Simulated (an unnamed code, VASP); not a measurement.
# Cr2CdSe4: VASP beside the unnamed code, part 2 of 2

One calculation is typed for both programs; each brings its own data sets and cutoff. How far apart do they land?

VASP 6.6.1 and the unnamed code.

So far: Set-up; VASP: single point, PBE, DFT+U.

In doubt: warnings of the run leave room for a lower electronic state, so energies may not be the lowest and differences between runs may mislead.

### 3. The unnamed code: single point, PBE, DFT+U

Level of this step: the unnamed code beside VASP: Kohn-Sham DFT, plane waves, PBE, DFT+U (unnamed code).

The unnamed code runs on its default PAW (the set named soft_2) files.

The same cell, functional, mesh and smearing now go to the unnamed code, which takes its cutoff from its data sets.

File input.yaml:

```yaml
crystal:
  lattice:
    - [0.0, 5.37, 5.37]
    - [5.37, 0.0, 5.37]
    - [5.37, 5.37, 0.0]
  atoms:
    - { symbol: Cr, position: [0.625, 0.625, 0.625], spin: 3.0 }
    - { symbol: Cr, position: [0.125, 0.625, 0.625], spin: 3.0 }
    - { symbol: Cr, position: [0.625, 0.625, 0.125], spin: 3.0 }
    - { symbol: Cr, position: [0.625, 0.125, 0.625], spin: -3.0 }
    - { symbol: Cd, position: [0.0, 0.0, 0.0] }
    - { symbol: Cd, position: [0.25, 0.25, 0.25] }
    - { symbol: Se, position: [0.3894, 0.3894, 0.3894] }
    - { symbol: Se, position: [0.4182, 0.8606, 0.8606] }
    - { symbol: Se, position: [0.3894, 0.3894, 0.8318] }
    - { symbol: Se, position: [0.8606, 0.4182, 0.8606] }
    - { symbol: Se, position: [0.8318, 0.3894, 0.3894] }
    - { symbol: Se, position: [0.8606, 0.8606, 0.8606] }
    - { symbol: Se, position: [0.3894, 0.8318, 0.3894] }
    - { symbol: Se, position: [0.8606, 0.8606, 0.4182] }
hamiltonian:
  xc: pbe
  pseudopotentials: { kind: paw }
  hubbard: { sites: [{ species: Cr, l: d, u_eff: 3.5 }] }
magnetization:
  spin_polarized: true
kpoints:
  mp_grid: { grid: [6, 6, 6] }
scf:
  occupations: { method: fermi_dirac, width: 0.1 }
  n_extra_bands: 15
output:
  forces: true
  stress: true
  eigenvalues: true
```

Started as:

```
$ dft run input.yaml --threads 4 --pin off --max-ram 9216MiB --backend cpu --events-out ev --progress --plain --runs-dir out
```

Numbers of over 12 decimals in the logs are rounded to 6 here.

The log of the run:

```text
Warning: the band count 127 (scf.n_extra_bands) hosts the net moment |M| = 6.0000 μB (N_el = 224) but caps the reachable moment at 2·n_bands − N_el = 30.0000 μB, below the 142 bands that the automatic rule leaves for it — a moment growing past the seed, or the majority channel's smearing tail, pins there with fewer empty majority states than that count leaves; raise or omit scf.n_extra_bands unless the cap is intended
Cr: projections on atomic orbitals take those of the free atom [Ne] 3s2 3p6 3d5 4s1, of charge +0.00 (hamiltonian.pseudopotentials.projection_atoms); the dataset's partial waves leave at most 7.0e-7 of an orbital's norm unspanned inside its sphere
Cd: projections on atomic orbitals take those of the free atom [Ar 3d10] 4s2 4p6 4d10 5s2, of charge +0.00 (hamiltonian.pseudopotentials.projection_atoms); the dataset's partial waves leave at most 1.3e-5 of an orbital's norm unspanned inside its sphere
Se: projections on atomic orbitals take those of the free atom [Ar] 3d10 4s2 4p4, of charge +0.00 (hamiltonian.pseudopotentials.projection_atoms); the dataset's partial waves leave at most 2.3e-6 of an orbital's norm unspanned inside its sphere
scf.n_extra_bands = 15 over 112 filled bands (N_el = 224.0): the run solves 127 bands
Engine: dft, aarch64-unknown-linux-gnu
Pseudopotentials: kind: paw
Pseudopotential: Cr, paw, valence charge 14, recommended cutoff 420 eV (normal), Cr.paw
Pseudopotential: Cd, paw, valence charge 20, recommended cutoff 420 eV (normal), Cd.paw
Pseudopotential: Se, paw, valence charge 16, recommended cutoff 420 eV (normal), Se.paw
Functional definition: PBE
  parameter kappa = 0.804
  parameter beta = 0.066725
  exchange = pbe_x(kappa = kappa, mu = beta*pi^2/3)
  correlation = pbe_c(beta = beta)
Crystal: 14 atoms, lattice volume = 309.708 Å³
Basis set: ecut = 420 eV, 5985 PW (Γ), exchange–correlation on 108×108×108 points (8 copies of the dense FFT grid, shifted against one another)
Bands: 127, of which v1, the nominal top of the filled ones, is band 112 counted from 1 (111 counted from 0)
Symmetry: 12 space group operations
Space group: R-3m (ITA 166), of the structure as read, at distance tolerance 6.8e-5 Å
Magnetic group: BNS 166.97 (UNI 1327), of the structure as read, at distance tolerance 6.8e-5 Å
k-points: 32 of 216
Non-local potential: Cr, projectors of the file, l = 0: 3, l = 1: 2, l = 2: 3, l = 3: 1
Non-local potential: Cd, projectors of the file, l = 0: 3, l = 1: 2, l = 2: 2, l = 3: 1
Non-local potential: Se, projectors of the file, l = 0: 2, l = 1: 2, l = 2: 3, l = 3: 1
PAW form: soft (Blöchl's): semilocal exchange-correlation on the pseudo side does not see the compensation charge
PAW one-centre angular grid: Cr, 590 points (default); XC on 64 Gauss nodes
PAW one-centre angular grid: Cd, 590 points (default); XC on 64 Gauss nodes
PAW one-centre angular grid: Se, 590 points (default); XC on 64 Gauss nodes
Initial density: superposition of atomic densities (chi_scale 0.1, normalization cell, long waves kept (reshape's long-wave potential 0.04 eV rms))
Starting moments: Σ|m| = 12 μB on 4 of 14 sites
Initial wavefunctions: pseudopotential atomic-orbital guess
Functional: x = pbe(κ = 0.804, μ = 0.219515), c = pbe(β = 0.066725)
SCF iter   1: F=—  HF=-73770.966016 eV  |F-HF|=—  |Δ(HF+E_count)|=         —  Δρ=3.63e-2 (↑3.63e-2 ↓3.07e-2)  dr2=9.78e0  dr2_m=1.18e0  M=6.164 μB ∫|m|=16.057 μB  β_m=1.00  ethr=3.10e-3  ⟨swp⟩=5.3  Hψ=26955  notcnv=0
preconditioner: auto → Kerker (q_TF=auto, 2.585 Å⁻¹)  [metal: Δε(μ)=0.006 eV  Ē_g=8.280 eV  σ=0.100 eV  W_gap=0.01  n_scr=88 (ndim 8)  ℏωp=20.7 eV  f_vac=0.055  D(μ)=3.09/eV (n_scr^D=14)]
spin=Collinear: Kerker preconditioning applied to the charge; magnetization (m = ρ↑ − ρ↓) channel mixes plain (no charge-response kernel on spin).
SCF iter   2: F=—  HF=-73771.429199 eV  |F-HF|=—  |Δ(HF+E_count)|=   4.63e-1  Δρ=1.78e-2 (↑1.78e-2 ↓1.66e-2)  dr2=3.15e0  dr2_m=5.44e-2  M=6.010 μB ∫|m|=16.438 μB  β_m=0.30  ethr=3.10e-3  ⟨swp⟩=2.0  Hψ=13199  notcnv=0  defer=57
SCF iter   3: F=—  HF=-73771.565844 eV  |F-HF|=—  |Δ(HF+E_count)|=   1.37e-1  Δρ=1.08e-2 (↑1.08e-2 ↓9.47e-3)  dr2=9.50e-1  dr2_m=4.10e-2  M=6.005 μB ∫|m|=16.317 μB  β_m=0.30  ethr=1.41e-3  ⟨swp⟩=2.3  Hψ=11712  notcnv=0  defer=58
SCF iter   4: F=—  HF=-73771.805626 eV  |F-HF|=—  |Δ(HF+E_count)|=   2.40e-1  Δρ=5.36e-3 (↑5.36e-3 ↓4.88e-3)  dr2=1.88e-1  dr2_m=1.73e-2  M=6.004 μB ∫|m|=16.272 μB  β_m=0.30  ethr=4.24e-4  ⟨swp⟩=2.6  Hψ=12274  notcnv=0  defer=58
SCF iter   5: F=—  HF=-73772.008920 eV  |F-HF|=—  |Δ(HF+E_count)|=   2.03e-1  Δρ=2.51e-3 (↑2.51e-3 ↓2.48e-3)  dr2=3.29e-2  dr2_m=1.32e-2  M=6.004 μB ∫|m|=16.184 μB  β_m=0.30  ethr=8.38e-5  ⟨swp⟩=2.1  Hψ=17085  notcnv=0  defer=157
SCF iter   6: F=—  HF=-73772.149716 eV  |F-HF|=—  |Δ(HF+E_count)|=   1.41e-1  Δρ=2.46e-3 (↑2.46e-3 ↓2.23e-3)  dr2=2.92e-2  dr2_m=1.17e-2  M=6.003 μB ∫|m|=16.104 μB  β_m=0.30  ethr=1.47e-5  ⟨swp⟩=1.8  Hψ=9124  notcnv=0  defer=168
SCF iter   7: F=—  HF=-73772.263145 eV  |F-HF|=—  |Δ(HF+E_count)|=   1.13e-1  Δρ=4.11e-3 (↑4.11e-3 ↓3.49e-3)  dr2=2.08e-1  dr2_m=2.45e-3  M=6.006 μB ∫|m|=16.210 μB  β_m=1.00  ethr=1.30e-5  ⟨swp⟩=2.2  Hψ=16001  notcnv=0  defer=181
[...]
SCF iter  17: F=—  HF=-73772.341166 eV  |F-HF|=—  |Δ(HF+E_count)|=   1.94e-3  Δρ=5.63e-4 (↑5.63e-4 ↓4.66e-4)  dr2=2.61e-4  dr2_m=7.19e-4  M=6.003 μB ∫|m|=15.659 μB  β_m=0.34  ethr=3.98e-8  ⟨swp⟩=2.0  Hψ=15298  notcnv=0  defer=238
SCF iter  18: F=—  HF=-73772.342172 eV  |F-HF|=—  |Δ(HF+E_count)|=   1.01e-3  Δρ=2.92e-4 (↑2.84e-4 ↓2.92e-4)  dr2=8.42e-6  dr2_m=2.32e-4  M=6.004 μB ∫|m|=15.621 μB  β_m=0.77  ethr=3.98e-8  ⟨swp⟩=2.1  Hψ=15033  notcnv=0  defer=238
SCF iter  19: F=—  HF=-73772.342874 eV  |F-HF|=—  |Δ(HF+E_count)|=   7.02e-4  Δρ=6.15e-5 (↑6.15e-5 ↓5.66e-5)  dr2=4.42e-5  dr2_m=8.17e-7  M=6.004 μB ∫|m|=15.548 μB  β_m=0.88  ethr=3.76e-9  ⟨swp⟩=3.0  Hψ=18162  notcnv=0  defer=238
SCF iter  20: F=—  HF=-73772.342872 eV  |F-HF|=—  |Δ(HF+E_count)|=   1.41e-6  Δρ=3.11e-5 (↑3.11e-5 ↓1.71e-5)  dr2=7.40e-6  dr2_m=3.88e-7  M=6.004 μB ∫|m|=15.545 μB  β_m=0.74  ethr=3.76e-9  ⟨swp⟩=2.0  Hψ=15135  notcnv=0  defer=232
SCF iter  21: F=—  HF=-73772.342871 eV  |F-HF|=—  |Δ(HF+E_count)|=   1.30e-6  Δρ=9.74e-6 (↑4.41e-6 ↓9.74e-6)  dr2=8.09e-7  dr2_m=3.54e-8  M=6.004 μB ∫|m|=15.545 μB  β_m=0.68  ethr=3.30e-9  ⟨swp⟩=2.0  Hψ=11482  notcnv=0  defer=232
iter 22 met the thresholds in force, and the SCF goes on: an eigenvalue changes by 0.83 meV, over its tolerance of 0.50 meV (output.eigenvalues, Limitations)
SCF iter  22: F=-73772.342871 eV  HF=-73772.342871 eV  |F-HF|=2.15e-8  |Δ(HF+E_count)|=   5.85e-8  Δρ=2.77e-6 (↑1.45e-6 ↓2.77e-6)  dr2=5.90e-8  dr2_m=2.96e-9  M=6.004 μB ∫|m|=15.545 μB  β_m=0.76  ethr=4.46e-11  ⟨swp⟩=6.8  Hψ=36129  notcnv=0
SCF iter  23: F=-73772.342871 eV  HF=-73772.342871 eV  |F-HF|=1.10e-8  |Δ(HF+E_count)|=   8.63e-9  Δρ=1.21e-6 (↑1.19e-6 ↓1.21e-6)  dr2=2.31e-8  dr2_m=8.35e-10  M=6.004 μB ∫|m|=15.545 μB  ethr=2.63e-11  ⟨swp⟩=1.6  Hψ=23759  notcnv=0
SCF 1 converged in 23 iterations: F = -73772.342871 eV  dr2 = 2.31e-8
  greatest PAW one-centre occupation: 1.000 electrons in one spin orbital (limit 2), on the Cd atom at site 5 (counted from 0), in its partial waves of l = 0
WARN: an SCF from ferromagnetic starting moments (3.27, 3.27, 3.27, 3.21, 0.00, 0.00, 0.00, 0.00, 0.00, 0.00, 0.00, 0.00, 0.00, 0.00 Bohr magnetons, atom by atom) was not made, by what the run has read of turns of its moments that order reads lower: the deck asks for what bars it, or types moments that do (magnetization.spin_polarized, in the input reference, names some of the keys), or the run goes by scf.lower_state_search: light, the default, which as a rule tries one only behind a close that has lost an order of both signs, or on which an open d or half-filled 4f shell of a PAW file has lost a moment that was set nearer to Hund's than to what is left; [rest of the remark cut]
SCF converged after 23 iterations
an eigenvalue changed by more than its tolerance at an iteration that met the thresholds in force, so the SCF went on 1 time: the last check found none over its tolerance
Magnetization: 6.0036 μB (115.0018 up, 108.9982 down)
Absolute magnetization: 15.5168 μB (∫|ρ↑−ρ↓|, with the PAW one-centre terms)
Spin contamination: 3.8818 ħ² per cell (⟨S²⟩ above its minimum at these occupations)
Per-site moments (μB) at R_I (Å): [(3.112683, 1.047659), (3.112683, 1.047659), (3.112683, 1.047659), (-3.047600, 1.047659), (-0.00451475, 1.069674), (-0.00451475, 1.069674), (-0.064928, 1.047659), (-0.064928, 1.047659), (-0.064928, 1.047659), (-0.177493, 1.047659), (-0.064928, 1.047659), (-0.064928, 1.047659), (-0.177493, 1.047659), (-0.064928, 1.047659)]
Free energy (F): -73772.342871 eV
Harris-Foulkes:  -73772.342871 eV  (|F-HF|=1.10e-8)
Internal energy: -73772.327734 eV  (E = F + TS)
E sigma→0 (E₀):  -73772.335303 eV
Entropy (-TS):   -0.015137 eV (-1.081 meV/atom)
Fermi energy:    9.820801 eV
--- Per-component energies (eV) ---
  E_band       = -4917.515551
  E_kinetic    = 3331.029856
  E_local      = -33699.690026  (includes V_loc(G=0)·N_el)
  E_nonlocal   = -4371.818034
  E_hartree    = 16038.044321
  E_xc         = -1745.565789
  E_vxc        = -1940.743963  (∫ρ·V_xc dr)
  E_hubbard    = 7.200800  (on-site DFT+U / exact-exchange correction)
  E_vhub       = -18.593365  (the Hubbard potential's part of the band-sum identity)
  E_paw        = -28245.279202  (= ΣΔE_a)
  E_vpaw       = -293.797091  (= ΣTr[D̂ρ^β])
  E_aug_tail   = -0.003346  (compensation charges beyond the density's cutoff)
  E_ewald      = -25086.246314
  E_smearing   = -0.015137  (= −TS)
  E_closure    = 0.000000  (closes the sum)
  Σ components = -73772.342871   (vs F -73772.342871, Δ=0.00e0)
--- Forces (eV/Å), atoms counted from 1 ---
  atom   1  Cr     0.00000000    -0.00000000    -0.00000000
  atom   2  Cr     0.00000000    -0.00000000     0.00000000
  atom   3  Cr     0.00000000    -0.00000000     0.00000000
  atom   4  Cr     0.00000000     0.00000000     0.00000000
  atom   5  Cd    -0.01563284     0.01563284    -0.01563284
  atom   6  Cd     0.01563284    -0.01563284     0.01563284
  atom   7  Se    -0.10918745    -0.10613321    -0.10918745
  atom   8  Se     0.10918745    -0.10918745    -0.10613321
  atom   9  Se     0.10613321     0.10918745    -0.10918745
  atom  10  Se    -0.05359261     0.05359261    -0.05359261
  atom  11  Se    -0.10918745     0.10918745     0.10613321
  atom  12  Se     0.10918745     0.10613321     0.10918745
  atom  13  Se     0.05359261    -0.05359261     0.05359261
  atom  14  Se    -0.10613321    -0.10918745     0.10918745
  max |Σ_I F_I| component: 6.94e-17 eV/Å
--- Stress (GPa, compression-positive) ---
        4.696867       0.141683      -0.141683
        0.141683       4.696867       0.141683
       -0.141683       0.141683       4.696867
  P = ⅓ Tr σ = 4.6969 GPa (46.969 kbar)
--- Band table (eV; the first three rows and the last of 64) ---
  k-point 0 ↑: bands = [... 108 lower, 8.0487, 8.0487, 8.2905, 8.2905, 9.5890, 9.5890, 9.5924, 11.0801, ... 11 higher]
  k-point 1 ↑: bands = [... 108 lower, 8.0179, 8.1121, 8.1642, 8.2974, 9.0244, 9.5430, 9.5564, 10.9019, ... 11 higher]
  k-point 2 ↑: bands = [... 108 lower, 7.9369, 8.1124, 8.2436, 8.2629, 8.4743, 9.3402, 9.3846, 10.5747, ... 11 higher]
  k-point 31 ↓: bands = [... 108 lower, 8.7460, 10.5796, 10.9894, 12.2992, 12.3528, 12.5732, 12.7338, 12.9218, ... 11 higher]
Occupation matrices written to <dir>
```

It took 2.1 min on 4 threads of Arm Neoverse V1, shared host; peak memory 2.9 GiB; 8.3 min of CPU time.

The column dr2 measures how far the density is from self-consistency, as an energy; F and HF (Harris–Foulkes) agree once it is small.

The run ends at a pressure of 4.70 GPa, with forces up to 0.19 eV/Å.

### 4. Differences

Known differences besides the PAW data sets themselves: U acts on the PAW sphere in VASP and on atomic orbitals in the unnamed code, so only states and trends compare; the data sets hold 224 valence electrons in the unnamed code (default PAW (the set named soft_2) files) and 120 in VASP; the cutoff is 420 eV in the unnamed code and 350 eV in VASP (PREC = Normal); site moments are counted in spheres of each program's own size. Total energies have different zeros and are not compared.

Both answers:

| quantity | unnamed code | VASP | difference |
| --- | --- | --- | --- |
| pressure (GPa) | 4.70 | 4.75 | -0.06 |
| gap on the k mesh (eV) | 0.370 | 0.623 | -0.252 |
| total moment (μB) | 6.00 | 6.00 | 0.00 |
| moment on Cr1 (μB) | 3.11 | 3.21 | -0.09 |
| moment on Cr2 (μB) | 3.11 | 3.21 | -0.09 |
| moment on Cr3 (μB) | 3.11 | 3.21 | -0.09 |
| moment on Cr4 (μB) | -3.05 | -3.13 | +0.08 |
| moment on Se13 (μB) | -0.18 | -0.15 | -0.03 |
| moment on Se10 (μB) | -0.18 | -0.15 | -0.03 |
| moment on Se8 (μB) | -0.07 | -0.05 | -0.01 |
| moment on Se7 (μB) | -0.07 | -0.05 | -0.01 |

Forces on 10 of the 14 atoms, picked by the larger force of the two programs (eV/Å; atoms numbered as in POSCAR):

| atom | unnamed code x, y, z | VASP x, y, z |
| --- | --- | --- |
| Cd5 | -0.016, 0.016, -0.016 | -0.012, 0.012, -0.012 |
| Cd6 | 0.016, -0.016, 0.016 | 0.012, -0.012, 0.012 |
| Se7 | -0.109, -0.106, -0.109 | -0.132, -0.137, -0.132 |
| Se8 | 0.109, -0.109, -0.106 | 0.132, -0.132, -0.137 |
| Se9 | 0.106, 0.109, -0.109 | 0.137, 0.132, -0.132 |
| Se10 | -0.054, 0.054, -0.054 | -0.091, 0.091, -0.091 |
| Se11 | -0.109, 0.109, 0.106 | -0.132, 0.132, 0.137 |
| Se12 | 0.109, 0.106, 0.109 | 0.132, 0.137, 0.132 |
| Se13 | 0.054, -0.054, 0.054 | 0.091, -0.091, 0.091 |
| Se14 | -0.106, -0.109, 0.109 | -0.137, -0.132, 0.132 |

The forces differ by 22 meV/Å r.m.s., which is 23.4 % of the r.m.s. force of 0.09 eV/Å (both taken over all components). The unnamed code's pressure holds a Pulay correction of 0.03 GPa; VASP's holds none.

### 5. Outcome

```yaml
difference_in_moment_on_cr1_single_point_pbe_dft_u: -0.093 μB
```

In words: The difference in moment on Cr1 is -0.093 μB (single point, PBE, DFT+U). How closely two codes agree says nothing of how well the functional describes the real material.

[Lines on the potential files, build, host, timing and source positions are cut from VASP's logs without a mark.]

[Logs are printed without paths, hosts, clocks, repeated set-up lines and the standing remarks that a program may print on its own settings, such as how far it seeks lower states.]

[Hosts, paths, dates, database ids (printed as entryN), source tags and the programs' standing remarks are cut or masked in the printed files.]
